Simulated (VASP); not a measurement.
## InPd: vacancies and antisites compared

Which native defect is cheapest in InPd, and how does that change with the growth condition? The start is a computed cell from the Materials Project.

Method: PBEsol; plane waves and PAW (In, Pd), in the first sound run; inputs show where later runs differ, in VASP 6.6.1.

This is a report of a sequence of runs, with most program output left out.

### 1. The host crystal

The structure is cubic, space group Pm-3m (No. 221). The conventional cell has a = 3.272 Å, b = 3.272 Å, c = 3.272 Å, α = 90.00°, β = 90.00°, γ = 90.00°. In has 8 Pd at 2.83 Å nearest. Nearest to Pd lie 8 In at 2.83 Å. Farther neighbours are not listed.

Coordinates:

```xyz
2
Lattice="3.2719 0.0000 0.0000 0.0000 3.2719 0.0000 0.0000 0.0000 3.2719" Properties=species:S:1:pos:R:3 pbc="T T T"
In    0.0000    0.0000    0.0000
Pd    1.6359    1.6359    1.6359
```

### 2. Relaxing the host crystal

First cell and atoms are relaxed at a raised cutoff, so that later runs start from this functional's own cell.

File INCAR:

```
SYSTEM = InPd
PREC = Accurate
ENCUT = 350
EDIFF = 1E-06
NELM = 120
ISMEAR = 1
SIGMA = 0.15
LREAL = .FALSE.
ALGO = Normal
GGA = PS
NBANDS = 12
LASPH = .TRUE.
LORBIT = 11
LWAVE = .FALSE.
LCHARG = .FALSE.
KPAR = 8
IBRION = 2
NSW = 40
ISIF = 3
EDIFFG = -0.02
POTIM = 0.4
```

File POSCAR:

```
InPd
1.0
    3.2718847800      0.0000000000      0.0000000000
    0.0000000000      3.2718847800      0.0000000000
    0.0000000000      0.0000000000      3.2718847800
In Pd
1 1
Direct
    0.0000000000      0.0000000000      0.0000000000
    0.5000000000      0.5000000000      0.5000000000
```

File KPOINTS:

```
Automatic mesh
0
Gamma
10 10 10
0 0 0
```

PAW data sets: In and Pd (PBE family, release 64).

Run with:

```bash
$ mpirun -np 8 vasp_std
```

The job ended after 11 s (8 MPI ranks of AMD EPYC 7R13 (Zen 3), shared host; peak memory 0.94 GiB; 77 s of CPU time).

This run has no spin polarisation. Its electron count is odd, so without a moment it is a metal by construction. The PAW data sets were made with PBE, which is usual practice but a small mismatch for other functionals. The data set In keeps the semicore shell frozen, which is cheaper and a little less accurate. The run keeps the 48 symmetry operations of its start, so it cannot find a distortion of lower symmetry.

Relaxation path:

| step | energy less that of the first step (eV) | largest force (eV/Å) | pressure (GPa) | volume (Å³) |
| --- | --- | --- | --- | --- |
| 1 | 0.0000 | 0.0000 | -3.13 | 35.03 |
| 2 | -0.0043 | 0.0000 | 2.39 | 33.66 |
| 3 | -0.0083 | 0.0000 | 0.01 | 34.20 |

```csv
"conventional cell, symmetrised",before,after,change
a (Å),3.272,3.246,-0.8 %
b (Å),3.272,3.246,-0.8 %
c (Å),3.272,3.246,-0.8 %
volume (Å³/atom),17.51,17.10,-2.4 %
```

Final coordinates:

```cif
data_structure
_symmetry_space_group_name_H-M 'P 1'
_symmetry_Int_Tables_number 1
_cell_length_a 3.2460
_cell_length_b 3.2460
_cell_length_c 3.2460
_cell_angle_alpha 90.000
_cell_angle_beta 90.000
_cell_angle_gamma 90.000
_cell_volume 34.20
loop_
_atom_site_label
_atom_site_type_symbol
_atom_site_fract_x
_atom_site_fract_y
_atom_site_fract_z
_atom_site_occupancy
In1 In 0.00000 0.00000 0.00000 1
Pd2 Pd 0.50000 0.50000 0.50000 1
```

Numbers from this step:

| Property | Result |
| --- | --- |
| electronic cycles | 26 |
| electrons | 13 |
| free energy (TOTEN) | -10.03 eV |
| energy at zero smearing | -10.03 eV |
| Fermi energy | 8.952 eV |
| metallic | yes |

The run ended after 3 ionic steps, 0.008 eV below its first step, once forces and stress met EDIFFG = -0.02.

### 3. The supercell without the defect

System of this step: InPd. The cell holds 54 atoms: 27 In and 27 Pd. Cell: a = 9.738 Å, b = 9.738 Å, c = 9.738 Å, α = 90.0°, β = 90.0°, γ = 90.0°. It derives from InPd.

The same cell, mesh and cutoff without the defect give the energy to subtract and, in a gapped host, the band edges to count from, so that most errors cancel.

File INCAR:

```
SYSTEM = InPd
PREC = Normal
ENCUT = 300
EDIFF = 1E-05
NELM = 120
ISMEAR = 1
SIGMA = 0.2
LREAL = Auto
ALGO = Fast
GGA = PS
NBANDS = 216
LASPH = .TRUE.
LORBIT = 11
LWAVE = .FALSE.
LCHARG = .FALSE.
KPAR = 4
NCORE = 2
```

File POSCAR:

```
InPd
1.0
    9.7380996528      0.0000000000      0.0000000000
    0.0000000000      9.7380996528      0.0000000000
    0.0000000000      0.0000000000      9.7380996528
In Pd
27 27
Direct
    0.0000000000      0.0000000000      0.0000000000
    0.0000000000      0.0000000000      0.3333333333
    0.0000000000      0.0000000000      0.6666666667
    0.0000000000      0.3333333333      0.0000000000
    0.0000000000      0.3333333333      0.3333333333
    0.0000000000      0.3333333333      0.6666666667
    0.0000000000      0.6666666667      0.0000000000
    0.0000000000      0.6666666667      0.3333333333
    0.0000000000      0.6666666667      0.6666666667
    0.3333333333      0.0000000000      0.0000000000
    0.3333333333      0.0000000000      0.3333333333
    0.3333333333      0.0000000000      0.6666666667
    0.3333333333      0.3333333333      0.0000000000
    0.3333333333      0.3333333333      0.3333333333
    0.3333333333      0.3333333333      0.6666666667
    0.3333333333      0.6666666667      0.0000000000
    0.3333333333      0.6666666667      0.3333333333
    0.3333333333      0.6666666667      0.6666666667
    0.6666666667      0.0000000000      0.0000000000
    0.6666666667      0.0000000000      0.3333333333
    0.6666666667      0.0000000000      0.6666666667
    0.6666666667      0.3333333333      0.0000000000
    0.6666666667      0.3333333333      0.3333333333
    0.6666666667      0.3333333333      0.6666666667
    0.6666666667      0.6666666667      0.0000000000
    0.6666666667      0.6666666667      0.3333333333
    0.6666666667      0.6666666667      0.6666666667
    0.1666666667      0.1666666667      0.1666666667
    0.1666666667      0.1666666667      0.5000000000
    0.1666666667      0.1666666667      0.8333333333
    0.1666666667      0.5000000000      0.1666666667
    0.1666666667      0.5000000000      0.5000000000
    0.1666666667      0.5000000000      0.8333333333
    0.1666666667      0.8333333333      0.1666666667
    0.1666666667      0.8333333333      0.5000000000
    0.1666666667      0.8333333333      0.8333333333
    0.5000000000      0.1666666667      0.1666666667
    0.5000000000      0.1666666667      0.5000000000
    0.5000000000      0.1666666667      0.8333333333
    0.5000000000      0.5000000000      0.1666666667
    0.5000000000      0.5000000000      0.5000000000
    0.5000000000      0.5000000000      0.8333333333
    0.5000000000      0.8333333333      0.1666666667
    0.5000000000      0.8333333333      0.5000000000
    0.5000000000      0.8333333333      0.8333333333
    0.8333333333      0.1666666667      0.1666666667
    0.8333333333      0.1666666667      0.5000000000
    0.8333333333      0.1666666667      0.8333333333
    0.8333333333      0.5000000000      0.1666666667
    0.8333333333      0.5000000000      0.5000000000
    0.8333333333      0.5000000000      0.8333333333
    0.8333333333      0.8333333333      0.1666666667
    0.8333333333      0.8333333333      0.5000000000
    0.8333333333      0.8333333333      0.8333333333
```

File KPOINTS:

```
Automatic mesh
0
Monkhorst-Pack
3 3 3
0 0 0
```

Run with:

```bash
$ mpirun -np 8 vasp_std
```

Run time: 79 s. Hardware: 8 MPI ranks; peak memory 2.1 GiB.

The k-mesh is coarse for a metal.

This step gave:

```yaml
electronic_cycles: 16
electrons: 351
free_energy_toten: -270.7332 eV
energy_at_zero_smearing: -270.7509 eV
fermi_energy: 8.880 eV
```

The host is treated as a metal, as its relaxation found a gap under 0.3 eV or none, and only the neutral defect is run.

### 4. Reference In

This step: PBEsol; plane waves and PAW (In) (VASP 6.6.1).

System of this step: In. The structure is tetragonal, space group I4/mmm (No. 139). Conventional cell: a = 3.246 Å, b = 3.246 Å, c = 4.939 Å, α = 90.00°, β = 90.00°, γ = 90.00°. In has 12 In at 3.25 to 3.37 Å nearest.

The reference for In is its crystal, relaxed at the cutoff of the large cell.

File INCAR:

```
SYSTEM = In
PREC = Normal
ENCUT = 300
EDIFF = 1E-05
NELM = 120
ISMEAR = 1
SIGMA = 0.1
LREAL = Auto
ALGO = Fast
GGA = PS
NBANDS = 7
LORBIT = 11
LWAVE = .FALSE.
LCHARG = .FALSE.
KPAR = 8
LASPH = .TRUE.
IBRION = 2
NSW = 25
ISIF = 3
EDIFFG = -0.02
POTIM = 0.4
```

File POSCAR:

```
In
1.0
   -1.6228100628      1.6228100628      2.4694200000
    1.6228100628     -1.6228100628      2.4694200000
    1.6228100628      1.6228100628     -2.4694200000
In
1
Direct
    0.0000000000      0.0000000000      0.0000000000
```

File KPOINTS:

```
Automatic mesh
0
Gamma
11 11 11
0 0 0
```

Potentials, in the order of the species: In (PBE family, release 64).

Run with:

```bash
$ mpirun -np 8 vasp_std
```

The job ended after 11 s (8 MPI ranks; peak memory 0.75 GiB).

The run keeps the 16 symmetry operations of its start, so it cannot find a distortion of lower symmetry.

The steps of the relaxation:

```
step  energy less that of the first step (eV)  largest force (eV/Å)  pressure (GPa)  volume (Å³)
   1                                   0.0000                0.0000           -0.43        26.01
   2                                  -0.0005                0.0000           -0.06        25.80
   3                                  -0.0006                0.0000            0.08        25.71
   4                                  -0.0006                0.0000            0.11        25.68
   5                                  -0.0009                0.0000            0.11        25.67
   6                                  -0.0018                0.0000            0.14        25.65
   7                                  -0.0009                0.0000            0.35        25.59
   8                                  -0.0019                0.0000            0.20        25.63
   9                                  -0.0019                0.0000            0.16        25.64
  10                                  -0.0019                0.0000           -0.08        25.80
```

```
conventional cell, symmetrised  before  after  change
                         a (Å)   3.246  3.269  +0.7 %
                         b (Å)   3.246  3.269  +0.7 %
                         c (Å)   4.939  4.828  -2.2 %
              volume (Å³/atom)   26.01  25.80  -0.8 %
```

Final coordinates:

```xyz
1
Lattice="-1.6345 1.6345 2.4140 1.6345 -1.6345 2.4140 1.6345 1.6345 -2.4140" Properties=species:S:1:pos:R:3 pbc="T T T"
In    0.0000    0.0000    0.0000
```

This step gave:

```yaml
electronic_cycles: 38
electrons: 3
free_energy_toten: -2.971 eV
energy_at_zero_smearing: -2.971 eV
fermi_energy: 4.965 eV
```

The run ended after 10 ionic steps, 0.002 eV below its first step, once forces and stress met EDIFFG = -0.02.

Energy at zero smearing: -2.97124 eV.

### 5. Reference Pd

This step: PBEsol; plane waves and PAW (Pd) (VASP 6.6.1).

System of this step: Pd. The structure is cubic, space group Fm-3m (No. 225). The conventional cell has a = 3.890 Å, b = 3.890 Å, c = 3.890 Å, α = 90.00°, β = 90.00°, γ = 90.00°. Nearest to Pd lie 12 Pd at 2.75 Å.

The reference for Pd is its crystal, relaxed at the cutoff of the large cell.

INCAR, as its differences from that of step 4:

```diff
@@ -1,2 +1,2 @@
-SYSTEM = In
+SYSTEM = Pd
 PREC = Normal
@@ -10,3 +10,4 @@
 GGA = PS
-NBANDS = 7
+NBANDS = 11
+LASPH = .TRUE.
 LORBIT = 11
@@ -15,3 +16,2 @@
 KPAR = 8
-LASPH = .TRUE.
 IBRION = 2
```

File POSCAR:

```
Pd
1.0
    0.0000000000      1.9450000000      1.9450000000
    1.9450000000      0.0000000000      1.9450000000
    1.9450000000      1.9450000000      0.0000000000
Pd
1
Direct
    0.0000000000      0.0000000000      0.0000000000
```

File KPOINTS:

```
Automatic mesh
0
Gamma
12 12 12
0 0 0
```

PAW data sets: Pd (PBE family, release 64).

Run with:

```bash
$ mpirun -np 8 vasp_std
```

Elapsed: 5 s, on 8 MPI ranks; peak memory 0.64 GiB; 34 s of CPU time.

Relaxation path:

| step | energy less that of the first step (eV) | largest force (eV/Å) | pressure (GPa) | volume (Å³) |
| --- | --- | --- | --- | --- |
| 1 | 0.0000 | 0.0000 | -3.53 | 14.72 |
| 2 | 0.0027 | 0.0000 | 4.53 | 14.17 |
| 3 | -0.0024 | 0.0000 | 0.33 | 14.51 |
| 4 | -0.0025 | 0.0000 | 0.03 | 14.53 |

```
conventional cell, symmetrised  before  after  change
                         a (Å)   3.890  3.873  -0.4 %
                         b (Å)   3.890  3.873  -0.4 %
                         c (Å)   3.890  3.873  -0.4 %
              volume (Å³/atom)   14.72  14.53  -1.3 %
```

The relaxed structure:

```xyz
1
Lattice="0.0000 1.9366 1.9366 1.9366 0.0000 1.9366 1.9366 1.9366 0.0000" Properties=species:S:1:pos:R:3 pbc="T T T"
Pd    0.0000    0.0000    0.0000
```

This step gave:

```
electronic cycles       : 24
electrons               : 10
free energy (TOTEN)     : -5.973 eV
energy at zero smearing : -5.973 eV
Fermi energy            : 9.845 eV
```

The run ended after 4 ionic steps, 0.002 eV below its first step, once forces and stress met EDIFFG = -0.02.

Energy at zero smearing: -5.97280 eV.

### 6. Relaxing the defect, 53 atoms, defect Pd vacancy

This step: PBEsol; plane waves and PAW (In, Pd) (VASP 6.6.1).

System of this step: In27Pd26. The cell holds 53 atoms: 27 In and 26 Pd. Cell: a = 9.738 Å, b = 9.738 Å, c = 9.738 Å, α = 90.0°, β = 90.0°, γ = 90.0°. It derives from InPd. Nearest the centre at fractional (0.167, 0.167, 0.167): In14 at 2.81 Å, In5 at 2.81 Å, In11 at 2.81 Å, In13 at 2.81 Å, In10 at 2.81 Å, In2 at 2.81 Å, In4 at 2.81 Å, In1 at 2.81 Å.

The host is treated as a metal, since its gap is under 0.3 eV or closed. The run keeps 48 symmetry operations, which cuts the number of k-points but bars distortions that break them. The atoms relax at the host's fixed cell.

File INCAR:

```
SYSTEM = In27Pd26
PREC = Normal
ENCUT = 300
EDIFF = 1E-05
NELM = 120
ISMEAR = 1
SIGMA = 0.2
LREAL = Auto
ALGO = Fast
GGA = PS
NBANDS = 208
LASPH = .TRUE.
LORBIT = 11
LWAVE = .FALSE.
LCHARG = .TRUE.
KPAR = 4
NCORE = 2
IBRION = 2
NSW = 50
ISIF = 2
EDIFFG = -0.03
POTIM = 0.4
MAXMIX = 40
ISYM = 2
```

File POSCAR:

```
In27Pd26
1.0
    9.7380996528      0.0000000000      0.0000000000
    0.0000000000      9.7380996528      0.0000000000
    0.0000000000      0.0000000000      9.7380996528
In Pd
27 26
Direct
    0.0000000000      0.0000000000      0.0000000000
    0.0000000000      0.0000000000      0.3333333300
    0.0000000000      0.0000000000      0.6666666700
    0.0000000000      0.3333333300      0.0000000000
    0.0000000000      0.3333333300      0.3333333300
    0.0000000000      0.3333333300      0.6666666700
    0.0000000000      0.6666666700      0.0000000000
    0.0000000000      0.6666666700      0.3333333300
    0.0000000000      0.6666666700      0.6666666700
    0.3333333300      0.0000000000      0.0000000000
    0.3333333300      0.0000000000      0.3333333300
    0.3333333300      0.0000000000      0.6666666700
    0.3333333300      0.3333333300      0.0000000000
    0.3333333300      0.3333333300      0.3333333300
    0.3333333300      0.3333333300      0.6666666700
    0.3333333300      0.6666666700      0.0000000000
    0.3333333300      0.6666666700      0.3333333300
    0.3333333300      0.6666666700      0.6666666700
    0.6666666700      0.0000000000      0.0000000000
    0.6666666700      0.0000000000      0.3333333300
    0.6666666700      0.0000000000      0.6666666700
    0.6666666700      0.3333333300      0.0000000000
    0.6666666700      0.3333333300      0.3333333300
    0.6666666700      0.3333333300      0.6666666700
    0.6666666700      0.6666666700      0.0000000000
    0.6666666700      0.6666666700      0.3333333300
    0.6666666700      0.6666666700      0.6666666700
    0.1666666700      0.1666666700      0.5000000000
    0.1666666700      0.1666666700      0.8333333300
    0.1666666700      0.5000000000      0.1666666700
    0.1666666700      0.5000000000      0.5000000000
    0.1666666700      0.5000000000      0.8333333300
    0.1666666700      0.8333333300      0.1666666700
    0.1666666700      0.8333333300      0.5000000000
    0.1666666700      0.8333333300      0.8333333300
    0.5000000000      0.1666666700      0.1666666700
    0.5000000000      0.1666666700      0.5000000000
    0.5000000000      0.1666666700      0.8333333300
    0.5000000000      0.5000000000      0.1666666700
    0.5000000000      0.5000000000      0.5000000000
    0.5000000000      0.5000000000      0.8333333300
    0.5000000000      0.8333333300      0.1666666700
    0.5000000000      0.8333333300      0.5000000000
    0.5000000000      0.8333333300      0.8333333300
    0.8333333300      0.1666666700      0.1666666700
    0.8333333300      0.1666666700      0.5000000000
    0.8333333300      0.1666666700      0.8333333300
    0.8333333300      0.5000000000      0.1666666700
    0.8333333300      0.5000000000      0.5000000000
    0.8333333300      0.5000000000      0.8333333300
    0.8333333300      0.8333333300      0.1666666700
    0.8333333300      0.8333333300      0.5000000000
    0.8333333300      0.8333333300      0.8333333300
```

File KPOINTS:

```
Automatic mesh
0
Monkhorst-Pack
3 3 3
0 0 0
```

The projector-augmented-wave data sets are In and Pd (PBE family, release 64).

Run with:

```bash
$ mpirun -np 8 vasp_std
```

Elapsed: 12 min, on 8 MPI ranks; peak memory 2.3 GiB; 1.6 h of CPU time.

Step by step:

```
step  energy less that of the first step (eV)  largest force (eV/Å)
   1                                   0.0000                0.3531
   2                                  -0.0392                0.2886
   3                                  -0.0987                0.0928
   4                                  -0.0997                0.0943
   5                                  -0.1146                0.0904
   6                                  -0.1464                0.0754
   7                                  -0.1271                0.1235
   8                                  -0.1534                0.0705
   9                                  -0.1531                0.0741
  10                                  -0.1535                0.0665
  11                                  -0.1587                0.0488
  12                                  -0.1587                0.0391
  13                                  -0.1624                0.0344
  14                                  -0.1613                0.0480
  15                                  -0.1649                0.0255
```

The atoms that moved most (Å):

| atom | dx | dy | dz | length |
| --- | --- | --- | --- | --- |
| In1 | 0.041 | 0.041 | 0.041 | 0.071 |
| In2 | 0.041 | 0.041 | -0.041 | 0.071 |
| In4 | 0.041 | -0.041 | 0.041 | 0.071 |
| In10 | -0.041 | 0.041 | 0.041 | 0.071 |
| In11 | -0.041 | 0.041 | -0.041 | 0.071 |
| In13 | -0.041 | -0.041 | 0.041 | 0.071 |
| In5 | 0.041 | -0.041 | -0.041 | 0.071 |
| In14 | -0.041 | -0.041 | -0.041 | 0.071 |

Numbers from this step:

```yaml
electronic_cycles: 140
electrons: 341
free_energy_toten: -263.9857 eV
energy_at_zero_smearing: -263.9900 eV
fermi_energy: 8.648 eV
```

Valence density in the ac plane at fractional y = 0.167, through the centre, with atoms of Pd within 0.45 Å of it. It is the smooth field of the valence electrons, not physical close to the nuclei.

Values in e/Å³, 13 rows by 16 columns, each cell a mean:
```
0.2 0.2 0.4 0.3 0.2 0.2 0.2 0.4 0.5 0.2 0.1 0.2 0.3 0.5 0.3 0.2
0.2 0.9 3.0 2.3 0.5 0.2 0.6 2.9 3.3 0.9 0.2 0.3 1.6 3.8 1.9 0.3
0.2 1.0 3.8 2.9 0.5 0.2 0.6 2.7 3.2 0.8 0.2 0.3 1.5 3.6 1.8 0.3
0.2 0.3 0.6 0.5 0.2 0.1 0.2 0.4 0.4 0.2 0.2 0.2 0.3 0.5 0.3 0.2
0.1 0.2 0.3 0.2 0.2 0.1 0.2 0.2 0.2 0.2 0.1 0.2 0.2 0.2 0.2 0.1
0.2 0.7 2.2 1.7 0.4 0.2 0.4 1.5 1.7 0.5 0.2 0.2 0.8 1.9 1.0 0.2
0.2 1.2 4.3 3.3 0.6 0.2 0.7 3.7 4.2 1.1 0.2 0.3 2.0 4.9 2.4 0.4
0.2 0.4 1.0 0.8 0.3 0.2 0.3 1.1 1.2 0.4 0.2 0.2 0.6 1.4 0.8 0.2
0.1 0.1 0.1 0.1 0.1 0.2 0.2 0.2 0.2 0.2 0.1 0.1 0.2 0.2 0.2 0.2
0.1 0.1 0.0 0.1 0.1 0.1 0.2 0.7 1.0 0.4 0.2 0.2 0.6 1.0 0.5 0.2
0.1 0.0 0.0 0.0 0.1 0.1 0.5 3.0 4.4 1.4 0.2 0.4 2.4 4.7 1.8 0.3
0.1 0.1 0.0 0.0 0.1 0.1 0.4 1.6 2.3 0.8 0.2 0.3 1.3 2.4 1.0 0.2
0.1 0.1 0.1 0.1 0.1 0.1 0.2 0.2 0.3 0.2 0.1 0.2 0.2 0.3 0.2 0.2
```
Columns run along a (9.7 Å), rows up along c (9.7 Å). Atoms in or near the plane, at fractional coordinates: Pd at (0.17, 0.50), Pd at (0.17, 0.83), Pd at (0.50, 0.17), Pd at (0.50, 0.50), Pd at (0.50, 0.84), Pd at (0.83, 0.17), Pd at (0.84, 0.50), Pd at (0.84, 0.84).

The run ended after 15 ionic steps, 0.165 eV below its first step, once the forces on the free atoms met EDIFFG = -0.03.

The 8 first neighbours (In) lie 2.81 Å from the site in the perfect crystal and 2.74 Å on average after the relaxation (-2.5 %).

### 7. This defect's formation energies, 53 atoms, defect vacancy, element Pd

This step: point defect, PBEsol; plane waves and PAW (VASP 6.6.1).

Derived from the runs above.

Numbers from this step:

| Item | Value |
| --- | --- |
| formation energy of the neutral defect | 0.7882 eV |
| host formation enthalpy | -0.5419 eV/atom |

Formation energy:

```
formation energy (eV)  largest move (Å)
               0.7882           0.07053
```

E_f is E(defect cell) less E(perfect cell), corrected for the atoms exchanged with their references.

References, in eV an atom: In -2.971 (crystal I4/mmm) and Pd -5.973 (crystal Fm-3m). They were run at the supercell's cutoff and functional, without U, and count each element from its own phase.

[end of part 1 of 2]

[Lines on the potential files, build, host, timing and source positions are cut from VASP's logs without a mark.]

[Logs are printed without paths, hosts, clocks, repeated set-up lines and the standing remarks that a program may print on its own settings, such as how far it seeks lower states.]

[Hosts, paths, dates, database ids (printed as entryN), source tags and the programs' standing remarks are cut or masked in the printed files.]

[Runs that stopped without an error message from VASP are left out.]

[In band tables of VASP the shares of atoms and orbitals are scaled to a sum of 1 inside the atoms' spheres.]
